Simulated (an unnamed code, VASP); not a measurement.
# AlGaP2: VASP beside the unnamed code

Aim: how closely do two programs agree when they are given the same cell, functional and k mesh? The cell is taken from a series of runs on this material, whose earlier steps may have relaxed, scaled, displaced or heated it; both programs get it as it stands.

Main program and level: unnamed code; plane waves, with VASP 6.6.1 beside it; PBEsol.

## 1. Starting point

Symmetry: P-4m2, No. 115, tetragonal system. Conventional cell: a = 3.859 Å, b = 3.859 Å, c = 5.452 Å, α = 90.00°, β = 90.00°, γ = 90.00°. Al has 4 P at 2.36 Å nearest. Nearest to Ga lie 4 P at 2.36 Å. Nearest to P lie 2 Ga at 2.36 Å and 2 Al at 2.36 Å. Farther neighbours are not listed.

## 2. The unnamed code: relaxation of cell and atoms, PBEsol

The unnamed code runs on its default PAW (the set named soft_2) files.

The relaxed volume is the usual yardstick between codes: in a stiff, nearly cubic crystal its relative difference is about their pressure difference at one cell divided by the bulk modulus.

Input file input.yaml:

```yaml
crystal:
  lattice:
    - [3.8590823437, 0.0, 0.0]
    - [0.0, 3.8590823437, 0.0]
    - [0.0, 0.0, 5.4523478655]
  atoms:
    - { symbol: Al, position: [0.5, 0.5, 0.5] }
    - { symbol: Ga, position: [0.0, 0.0, 0.0] }
    - { symbol: P, position: [0.0, 0.5, 0.2496783549] }
    - { symbol: P, position: [0.5, 0.0, 0.7503216451] }
kpoints:
  mp_grid: { grid: [8, 8, 6] }
hamiltonian:
  xc: pbesol
scf:
  occupations: { method: fixed }
output:
  forces: true
  stress: true
  eigenvalues: true
  write_density: true
  write_potential: true
  elf: true
  volumetric_format: npy
relax:
  adjacent_minimum: "off"
  f_tol: 0.001
  max_steps: 60
  cell: { stress_tol: 0.01 }
```

Run with:

```console
$ dft run input.yaml --threads 2 --pin off --max-ram 5120MiB --backend cpu --events-out ev --progress --plain --runs-dir out
```

Numbers of over 12 decimals in the logs are rounded to 6 here.

What it wrote:

```text
Engine: dft, x86_64-unknown-linux-gnu
Pseudopotentials: kind: paw
Pseudopotential: Al, paw, valence charge 3, recommended cutoff 420 eV (normal), Al.paw
Pseudopotential: Ga, paw, valence charge 13, recommended cutoff 420 eV (normal), Ga.paw
Pseudopotential: P, paw, valence charge 5, recommended cutoff 420 eV (normal), P.paw
Functional definition: PBEsol
  exchange = pbesol_x
  correlation = pbesol_c
Crystal: 4 atoms, lattice volume = 81.199 Å³
Basis set: ecut = 420 eV, 1611 PW (Γ), exchange–correlation on 54×54×80 points (8 copies of the dense FFT grid, shifted against one another)
Bands: 17, of which v1, the nominal top of the filled ones, is band 13 counted from 1 (12 counted from 0)
Symmetry: 8 space group operations
Space group: P-4m2 (ITA 115), of the structure as read, at distance tolerance 4.3e-5 Å
k-points: 60 of 384 (time reversal used)
Non-local potential: Al, projectors of the file, l = 0: 2, l = 1: 2, l = 2: 1
Non-local potential: Ga, projectors of the file, l = 0: 2, l = 1: 2, l = 2: 3, l = 3: 1
Non-local potential: P, projectors of the file, l = 0: 2, l = 1: 2, l = 2: 2
PAW form: soft (Blöchl's): semilocal exchange-correlation on the pseudo side does not see the compensation charge
PAW frozen core: Al, regenerated for the run's functional, and the local potential with it (the file was generated under x = pbe(κ = 0.804, μ = 0.219515), c = pbe(β = 0.066725))
PAW frozen core: Ga, regenerated for the run's functional, and the local potential with it (the file was generated under x = pbe(κ = 0.804, μ = 0.219515), c = pbe(β = 0.066725))
PAW frozen core: P, regenerated for the run's functional, and the local potential with it (the file was generated under x = pbe(κ = 0.804, μ = 0.219515), c = pbe(β = 0.066725))
PAW one-centre angular grid: Al, 110 points (default); XC on 64 Gauss nodes
PAW one-centre angular grid: Ga, 590 points (default); XC on 64 Gauss nodes
PAW one-centre angular grid: P, 110 points (default); XC on 64 Gauss nodes
Initial density: superposition of atomic densities (neutral atoms: chi_scale 0, normalization atom), corrected by the library's trained network
Initial wavefunctions: pseudopotential atomic-orbital guess
Functional: x = pbesol(κ = 0.804, μ = 0.123457), c = pbesol(β = 0.046)
SCF iter   1: F=—  HF=-5749.785060 eV  |F-HF|=—  |Δ(HF+E_count)|=         —  Δρ=4.21e-3  dr2=2.34e-2  ethr=1.77e-3  ⟨swp⟩=5.0  Hψ=4993  notcnv=0  defer=112
preconditioner: auto → none  [insulator: Δε(μ)=1.415 eV  Ē_g=12.183 eV  n_scr=14 (ndim 8)  ℏωp=21.0 eV  f_vac=0.000  ε∞_Penn≈4.0]
SCF iter   2: F=—  HF=-5749.776018 eV  |F-HF|=—  |Δ(HF+E_count)|=   9.04e-3  Δρ=1.33e-3  dr2=1.29e-3  ethr=8.98e-5  ⟨swp⟩=3.2  Hψ=2364  notcnv=0  defer=120
SCF iter   3: F=—  HF=-5749.775907 eV  |F-HF|=—  |Δ(HF+E_count)|=   1.10e-4  Δρ=4.72e-4  dr2=2.14e-4  ethr=4.97e-6  ⟨swp⟩=2.2  Hψ=1943  notcnv=0  defer=120
SCF iter   4: F=—  HF=-5749.775905 eV  |F-HF|=—  |Δ(HF+E_count)|=   2.03e-6  Δρ=2.42e-4  dr2=6.31e-5  ethr=8.25e-7  ⟨swp⟩=2.0  Hψ=1919  notcnv=0  defer=118
SCF iter   5: F=—  HF=-5749.775896 eV  |F-HF|=—  |Δ(HF+E_count)|=   9.39e-6  Δρ=6.22e-5  dr2=5.15e-6  ethr=2.43e-7  ⟨swp⟩=2.0  Hψ=1795  notcnv=0  defer=110
SCF iter   6: F=—  HF=-5749.775896 eV  |F-HF|=—  |Δ(HF+E_count)|=   2.74e-7  Δρ=2.56e-5  dr2=4.01e-7  ethr=1.98e-8  ⟨swp⟩=2.4  Hψ=1424  notcnv=0  defer=110
SCF iter   7: F=-5749.775896 eV  HF=-5749.775896 eV  |F-HF|=1.18e-8  |Δ(HF+E_count)|=   1.91e-7  Δρ=4.84e-6  dr2=1.28e-8  ethr=3.85e-10  ⟨swp⟩=14.9  Hψ=9233  notcnv=0
SCF 1 converged in 7 iterations: F = -5749.775896 eV  dr2 = 1.28e-8
  greatest PAW one-centre occupation: 0.994 electrons in one spin orbital (limit 2), on the Ga atom at site 1 (counted from 0), in its partial waves of l = 2
relax step   1: F+E_penalty+E_count = -5749.77589588 eV  Δ(F+E_penalty+E_count) = +0.000e0 eV  max|allowed force component| = 9.130e-5 eV/Å  Δτ_max = 0.0000 Å  P = -0.001 GPa  Ω = 81.199 Å³  (7 SCF iters, dr2 threshold 1.00e-7 eV, accepted)
Initial density: handed on by an earlier stage of this run
Initial wavefunctions: pseudopotential atomic-orbital guess (no wavefunctions were taken with the density)
iter 1 solved again at ethr=4.03e-7 eV; its pass at ethr=3.10e-3 eV (dr2=1.05e-4 eV) is discarded
SCF iter   1: F=—  HF=-5749.775898 eV  |F-HF|=—  |Δ(HF+E_count)|=         —  Δρ=4.91e-6  dr2=1.59e-8  ethr=4.03e-7  ⟨swp⟩=3.3  Hψ=7774  notcnv=0  defer=119
eigensolver tolerance schedule: the retry pair's looser diagonalisation over-reported the residual by 6597.89 of it (diagonalisation noise at 6.02 of the residual, at the tolerance the schedule requests for it); recorded, not acted on — ethr = c·dr2/N_el stays at c = 1.0e-1
preconditioner: auto → none  [insulator: Δε(μ)=1.476 eV  Ē_g=12.202 eV  n_scr=14 (ndim 8)  ℏωp=21.0 eV  f_vac=0.000  ε∞_Penn≈4.0]
SCF iter   2: F=—  HF=-5749.775896 eV  |F-HF|=—  |Δ(HF+E_count)|=   2.18e-6  Δρ=3.05e-6  dr2=9.42e-9  ethr=6.10e-11  ⟨swp⟩=3.3  Hψ=2580  notcnv=0  defer=113
SCF iter   3: F=—  HF=-5749.775896 eV  |F-HF|=—  |Δ(HF+E_count)|=  5.89e-10  Δρ=1.64e-6  dr2=1.55e-9  ethr=3.62e-11  ⟨swp⟩=2.7  Hψ=1722  notcnv=0  defer=113
SCF iter   4: F=—  HF=-5749.775896 eV  |F-HF|=—  |Δ(HF+E_count)|=   2.05e-9  Δρ=6.90e-7  dr2=5.34e-10  ethr=5.95e-12  ⟨swp⟩=2.8  Hψ=1922  notcnv=0  defer=113
SCF iter   5: F=—  HF=-5749.775896 eV  |F-HF|=—  |Δ(HF+E_count)|=  5.91e-11  Δρ=3.52e-7  dr2=1.85e-10  ethr=2.05e-12  ⟨swp⟩=2.5  Hψ=1736  notcnv=0  defer=113
SCF iter   6: F=—  HF=-5749.775896 eV  |F-HF|=—  |Δ(HF+E_count)|=  6.37e-11  Δρ=1.23e-7  dr2=1.74e-11  ethr=1.00e-12  ⟨swp⟩=2.5  Hψ=1413  notcnv=0  defer=113
SCF iter   7: F=-5749.775896 eV  HF=-5749.775896 eV  |F-HF|=1.82e-12  |Δ(HF+E_count)|=  5.46e-12  Δρ=1.54e-8  dr2=1.74e-13  ethr=1.00e-12  ⟨swp⟩=11.2  Hψ=7720  notcnv=0
SCF 2 converged in 7 iterations: F = -5749.775896 eV  dr2 = 1.74e-13
relax step   2: F+E_penalty+E_count = -5749.77589588 eV  Δ(F+E_penalty+E_count) = -2.832e-9 eV  max|allowed force component| = 1.103e-4 eV/Å  Δτ_max = 0.0000 Å  P = -0.001 GPa  Ω = 81.199 Å³  stress off target by 2.39e-3 GPa  SCF on the basis re-selected at this cell (its energy is not comparable with the rows above)  (7 SCF iters)
basis re-selected at this cell: Δ(F+E_penalty+E_count) = -2.832e-9 eV, ΔP = +0.000 GPa vs the last step (what re-selecting the basis moved, of the pressure what is left beyond the Pulay correction that the steps carried, after the strain that the cell walked since its last selection, with what the two solves' SCF thresholds leave and, on support functions, any second-order correction that the steps lacked; it is no m [...]
SCF converged after 7 iterations
Free energy (F): -5749.775896 eV
Harris-Foulkes:  -5749.775896 eV  (|F-HF|=1.82e-12)
Internal energy: -5749.775896 eV  (E = F + TS)
E sigma→0 (E₀):  -5749.775896 eV
Fermi energy:    5.982974 eV
--- Per-component energies (eV) ---
  E_band       = -64.232875
  E_kinetic    = 279.739544
  E_local      = -2586.007992  (includes V_loc(G=0)·N_el)
  E_nonlocal   = 505.175790
  E_hartree    = 1188.242887
  E_xc         = -230.144081
  E_vxc        = -208.937680  (∫ρ·V_xc dr)
  E_paw        = -3512.956315  (= ΣΔE_a)
  E_vpaw       = -430.688188  (= ΣTr[D̂ρ^β])
  E_aug_tail   = -0.000108  (compensation charges beyond the density's cutoff)
  E_ewald      = -1394.799929
  E_core_change = 0.974309  (= ΣΔE_core)
  E_smearing   = -0.000000  (= −TS)
  E_closure    = 0.000000  (closes the sum)
  Σ components = -5749.775896   (vs F -5749.775896, Δ=0.00e0)
--- Forces (eV/Å), atoms counted from 1 ---
  atom   1  Al    -0.00000000     0.00000000     0.00000000
  atom   2  Ga    -0.00000000     0.00000000     0.00000000
  atom   3  P      0.00000000     0.00000000     0.00011032
  atom   4  P      0.00000000     0.00000000    -0.00011032
  max |Σ_I F_I| component: 4.16e-17 eV/Å
--- Stress (GPa, compression-positive) ---
       -0.000553       0.000000      -0.000000
        0.000000      -0.000553       0.000000
       -0.000000       0.000000      -0.002394
  P = ⅓ Tr σ = -0.0012 GPa (-0.012 kbar)
--- Band table (eV; the first three rows and the last of 60) ---
  k-point 0: bands = [... 9 lower, 3.5660, 5.9352, 5.9830, 5.9830, 7.5242, 7.7459, 8.7393, 10.1428]
  k-point 1: bands = [... 9 lower, 3.6710, 5.2597, 5.7058, 5.7058, 7.5133, 8.1882, 9.3025, 9.8216]
  k-point 2: bands = [... 9 lower, 3.9757, 4.0515, 5.1162, 5.1162, 7.8087, 8.8775, 9.1306, 10.1719]
  k-point 59: bands = [... 9 lower, 2.4535, 2.6806, 2.8204, 2.8204, 10.3643, 10.3643, 11.0757, 11.6398]
--- Relaxed structure (1 steps of the walk, 1 accepted, 1 SCFs on fresh bases) ---
  F+E_penalty+E_count = -5749.77589588 eV   max|allowed force component| = 1.103e-4 eV/Å   (the final SCF, on the basis selected at the relaxed cell)
  cell:  # Å, volume = 81.1992 Å³
    - [3.8590823437, 0.0, 0.0]
    - [0.0, 3.8590823437, 0.0]
    - [0.0, 0.0, 5.4523478655]
  atoms:
    - { symbol: Al, position: [0.5, 0.5, 0.500000] }
    - { symbol: Ga, position: [0.0, 0.0, 0.0] }
    - { symbol: P, position: [0.0, 0.5, 0.249678] }
    - { symbol: P, position: [0.5, 0.0, 0.750322] }
```

It took 6 s on 2 threads of Intel Xeon Platinum 8581C at 2.30GHz (Emerald Rapids), shared host; peak memory 0.5 GiB.

## 3. VASP: relaxation of cell and atoms, PBEsol

The same cell, functional and mesh now go to VASP, with its own data sets.

Lines of VASP's logs that name or quote its potential files are left out.

Input file INCAR:

```
SYSTEM = AlGaP2
PREC = Accurate
ENCUT = 500
EDIFF = 1E-07
NELM = 120
ISMEAR = 0
SIGMA = 0.01
LREAL = .FALSE.
ALGO = Normal
GGA = PS
NBANDS = 19
LORBIT = 11
LWAVE = .FALSE.
LCHARG = .FALSE.
ISIF = 3
IBRION = 2
NSW = 80
EDIFFG = -0.005
LASPH = .TRUE.
GGA_COMPAT = .FALSE.
NELMIN = 4
EFERMI = MIDGAP
KPAR = 2
```

Input file POSCAR:

```
AlGaP2
1.0
    3.8590820000      0.0000000000      0.0000000000
    0.0000000000      3.8590820000      0.0000000000
    0.0000000000      0.0000000000      5.4523480000
Al Ga P
1 1 2
Direct
    0.5000000000      0.5000000000      0.5000000000
    0.0000000000      0.0000000000      0.0000000000
    0.0000000000      0.5000000000      0.2496783037
    0.5000000000      0.0000000000      0.7503216963
```

Input file KPOINTS:

```
Automatic mesh
0
Gamma
8 8 6
0 0 0
```

Potentials, in the order of the species: Al, Ga_d and P (PBE family, release 64).

Run with:

```console
$ mpirun -np 2 vasp_std
```

What it wrote:

```text
[banner, memory and clock lines left out]
running    2 mpi-ranks, on    1 nodes
 distrk:  each k-point on    1 cores,    2 groups
 distr:  one band on    1 cores,    1 groups

 POSCAR found type information on POSCAR AlGaP
 POSCAR found :  3 types and       4 ions
|                                                                             |
|               ----> ADVICE to this user running VASP <----                  |
|                                                                             |
|     You enforced a specific xc type in the INCAR file but a different       |
|     [... a line on the potential file left out ...]
|     I HOPE YOU KNOW WHAT YOU ARE DOING!                                     |
|                                                                             |

 LDA part: xc-table for (Slater+PW92), standard interpolation
 POSCAR, INCAR and KPOINTS ok, starting setup
 FFT: planning ... GRIDC
 FFT: planning ... GRID_SOFT
 FFT: planning ... GRID
 WAVECAR not read
 entering main loop
       N       E                     dE             d eps       ncg     rms          rms(c)
DAV:   1     0.133110395945E+03    0.13311E+03   -0.11831E+04  2369   0.154E+03
DAV:   2    -0.743645402474E+01   -0.14055E+03   -0.13517E+03  2499   0.332E+02
DAV:   3    -0.211402936921E+02   -0.13704E+02   -0.13463E+02  2725   0.880E+01
DAV:   4    -0.215558427933E+02   -0.41555E+00   -0.41460E+00  2986   0.150E+01
DAV:   5    -0.215646800715E+02   -0.88373E-02   -0.88344E-02  2963   0.211E+00    0.605E+00
DAV:   6    -0.209948407120E+02    0.56984E+00   -0.10267E+00  3538   0.143E+01    0.384E+00
DAV:   7    -0.209062671512E+02    0.88574E-01   -0.41016E-01  2630   0.337E+00    0.141E+00
DAV:   8    -0.209014681878E+02    0.47990E-02   -0.36002E-02  3063   0.222E+00    0.279E-01
DAV:   9    -0.209016744848E+02   -0.20630E-03   -0.25945E-03  3161   0.797E-01    0.103E-01
DAV:  10    -0.209017021009E+02   -0.27616E-04   -0.25901E-04  2763   0.116E-01    0.394E-02
DAV:  11    -0.209017586796E+02   -0.56579E-04   -0.73228E-05  2617   0.666E-02    0.130E-02
DAV:  12    -0.209017588428E+02   -0.16318E-06   -0.52038E-06  3075   0.163E-02    0.108E-02
DAV:  13    -0.209017592816E+02   -0.43882E-06   -0.97886E-07  2652   0.632E-03    0.186E-03
DAV:  14    -0.209017592946E+02   -0.12940E-07   -0.82186E-08  1733   0.412E-03
   1 F= -.20901759E+02 E0= -.20901759E+02  d E =-.209018E+02
 curvature:   0.00 expect dE= 0.000E+00 dE for cont linesearch  0.000E+00
 trial: gam= 0.00000 g(F)=  0.816E-05 g(S)=  0.196E-05 ort = 0.000E+00 (trialstep = 0.100E+01)
 search vector abs. value=  0.101E-04
 bond charge predicted
       N       E                     dE             d eps       ncg     rms          rms(c)
DAV:   1    -0.209017753878E+02   -0.16106E-04   -0.37538E-04  3163   0.225E-01    0.209E-02
DAV:   2    -0.209017675011E+02    0.78867E-05   -0.32350E-05  3295   0.863E-02    0.972E-03
DAV:   3    -0.209017651992E+02    0.23019E-05   -0.38482E-06  3239   0.270E-02    0.281E-03
DAV:   4    -0.209017650996E+02    0.99565E-07   -0.52942E-07  2347   0.596E-03
   2 F= -.20901765E+02 E0= -.20901765E+02  d E =-.580507E-05
 trial-energy change:   -0.000006  1 .order   -0.000004   -0.000010    0.000002
 step:   0.9217(harm=  0.8651)  dis= 0.00041  next Energy=   -20.901765 (dE=-0.587E-05)
 reached required accuracy - stopping structural energy minimisation
```

Parts of OUTCAR (step 3):

```text
ion  position               nearest neighbor table
   1  0.500  0.500  0.500-   3 2.36   4 2.36   4 2.36   3 2.36
   2  0.000  0.000  0.000-   3 2.36   4 2.36   3 2.36   4 2.36
   3  0.000  0.500  0.250-   2 2.36   2 2.36   1 2.36   1 2.36
   4  0.500  0.000  0.750-   2 2.36   2 2.36   1 2.36   1 2.36

  LATTYP: Found a simple tetragonal cell.
 ALAT       =     3.8590820000
 C/A-ratio  =     1.4128614007

 Subroutine GETGRP returns: Found  8 space group operations
 (whereof  8 operations were pure point group operations)

The static configuration has the point symmetry D_2d.

 Found     60 irreducible k-points:

   k-points           NKPTS =     60   k-points in BZ     NKDIM =     60   number of bands    NBANDS=     19

   dimension x,y,z NGX =    28 NGY =   28 NGZ =   40
   dimension x,y,z NGXF=    56 NGYF=   56 NGZF=   80

   ENCUT  =  500.0 eV  36.75 Ry    6.06 a.u.   7.04  7.04  9.94*2*pi/ulx,y,z

   NELECT =      26.0000    total number of electrons

 k-points in reciprocal lattice and weights: Automatic mesh
   0.00000000  0.00000000  0.00000000       0.003
   0.12500000  0.00000000  0.00000000       0.010
   0.25000000  0.00000000  0.00000000       0.010
   0.37500000  0.00000000  0.00000000       0.010
   0.50000000  0.00000000  0.00000000       0.005
   0.12500000  0.12500000  0.00000000       0.010
   0.25000000  0.12500000  0.00000000       0.021
   0.37500000  0.12500000  0.00000000       0.021
   0.50000000  0.12500000  0.00000000       0.010
[...]
0.50000000  0.37500000  0.50000000       0.010
   0.50000000  0.50000000  0.50000000       0.003

 average (electrostatic) potential at core
       1 -74.9298       2 -65.0185       3 -82.9564       4 -82.9564

 E-fermi :   5.2852

 k-point     1 :       0.0000    0.0000    0.0000
  band No.  band energies     occupation
    ...
      9       2.1271      2.00000
     10       2.1271      2.00000
     11       4.5003      2.00000
     12       4.5474      2.00000
     13       4.5474      2.00000
     14       6.0868      0.00000
     15       6.3116      0.00000
     16       7.3120      0.00000
     17       8.7153      0.00000
     18       8.7173      0.00000
    ...

 k-point     2 :       0.1250    0.0000    0.0000
  band No.  band energies     occupation
    ...
      9       1.5431      2.00000
     10       2.2311      2.00000
     11       3.5872      2.00000
     12       4.1845      2.00000
     13       4.5037      2.00000
     14       6.3325      0.00000
     15       7.1934      0.00000
     16       7.8904      0.00000
     17       8.7340      0.00000
     18       8.8355      0.00000
    ...

 k-point     3 :       0.2500    0.0000    0.0000
  band No.  band energies     occupation
    ...
      9       0.8129      2.00000
     10       2.0957      2.00000
     11       2.5306      2.00000
     12       3.3428      2.00000
     13       4.3395      2.00000
     14       6.7245      0.00000
     15       8.1120      0.00000
     16       8.9485      0.00000
     17       9.1818      0.00000
     18       9.4957      0.00000
    ...

  Total        0.0155063      0.0155063      0.0164829      0.0000000      0.0000000      0.0000000
  in kB        0.3060429      0.3060429      0.3253192      0.0000000      0.0000000      0.0000000
  external PRESSURE =       0.3124683 kB  Pullay stress =       0.0000000 kB

  energy-cutoff  :      500.00
  volume of cell :       81.18
      direct lattice vectors                 reciprocal lattice vectors
     3.858736882  0.000000000  0.000000000     0.259152161  0.000000000  0.000000000
     0.000000000  3.858736882  0.000000000     0.000000000  0.259152161  0.000000000
     0.000000000  0.000000000  5.451870000     0.000000000  0.000000000  0.183423302

 POSITION                                       TOTAL-FORCE (eV/Angst)
 -----------------------------------------------------------------------------------
      1.92937      1.92937      2.72593         0.000000     -0.000000      0.000000
      3.85874      0.00000      0.00000        -0.000000      0.000000      0.000000
      0.00000      1.92937      1.36077         0.000000      0.000000     -0.002973
      1.92937      0.00000      4.09110         0.000000      0.000000      0.002973
 -----------------------------------------------------------------------------------
    total drift:                                0.000000     -0.000000     -0.000000

  FREE ENERGIE OF THE ION-ELECTRON SYSTEM (eV)
  ---------------------------------------------------
  free  energy   TOTEN  =       -20.9017650996 eV

  energy  without entropy=      -20.9017650996  energy(sigma->0) =      -20.90176510

 reached required accuracy - stopping structural energy minimisation

 total charge
# of ion       s       p       d       tot
------------------------------------------
    1        0.397   0.389   0.000   0.786
    2        0.861   0.844  10.013  11.719
    3        1.013   1.546   0.000   2.559
    4        1.013   1.546   0.000   2.559
--------------------------------------------------
tot          3.284   4.326  10.013  17.623

[... 3 further parts left out ...]
```

CONTCAR:

```
AlGaP2
   1.00000000000000
     3.8587368819009296    0.0000000000000000    0.0000000000000000
     0.0000000000000000    3.8587368819009296    0.0000000000000000
     0.0000000000000000    0.0000000000000000    5.4518699995537379
  Al              Ga              P
     1     1     2
Direct
     0.5000000000000000    0.5000000000000000    0.5000000000000000
     1.0000000000000000    0.0000000000000000    0.0000000000000000
     0.0000000000000000    0.5000000000000000    0.2495969109206419
     0.5000000000000000    0.0000000000000000    0.7504030890793582
```

## 4. Differences

Known differences besides the potentials themselves: fixed occupations in the unnamed code, narrow Gaussian smearing in VASP; the cutoff is 420 eV in the unnamed code and 500 eV in VASP; the unnamed code makes its cores anew for this functional, VASP keeps those of its PBE data sets; the unnamed code adds a Pulay correction to the stress that steers its cell, VASP none. Total energies have different zeros and are not compared.

The two programs side by side:

```
                                         quantity  unnamed  VASP  difference
                                      volume (Å³)   81.20  81.18     +0.03 %
edge a after relaxation, in the typed setting (Å)   3.859  3.859     +0.01 %
edge c after relaxation, in the typed setting (Å)   5.452  5.452     +0.01 %
```

[end of part 1 of 2]

[Lines on the potential files, build, host, timing and source positions are cut from VASP's logs without a mark.]

[Logs are printed without paths, hosts, clocks, repeated set-up lines and the standing remarks that a program may print on its own settings, such as how far it seeks lower states.]

[Hosts, paths, dates, database ids (printed as entryN), source tags and the programs' standing remarks are cut or masked in the printed files.]

[VASP runs that did not converge can be left out without a line of their own.]
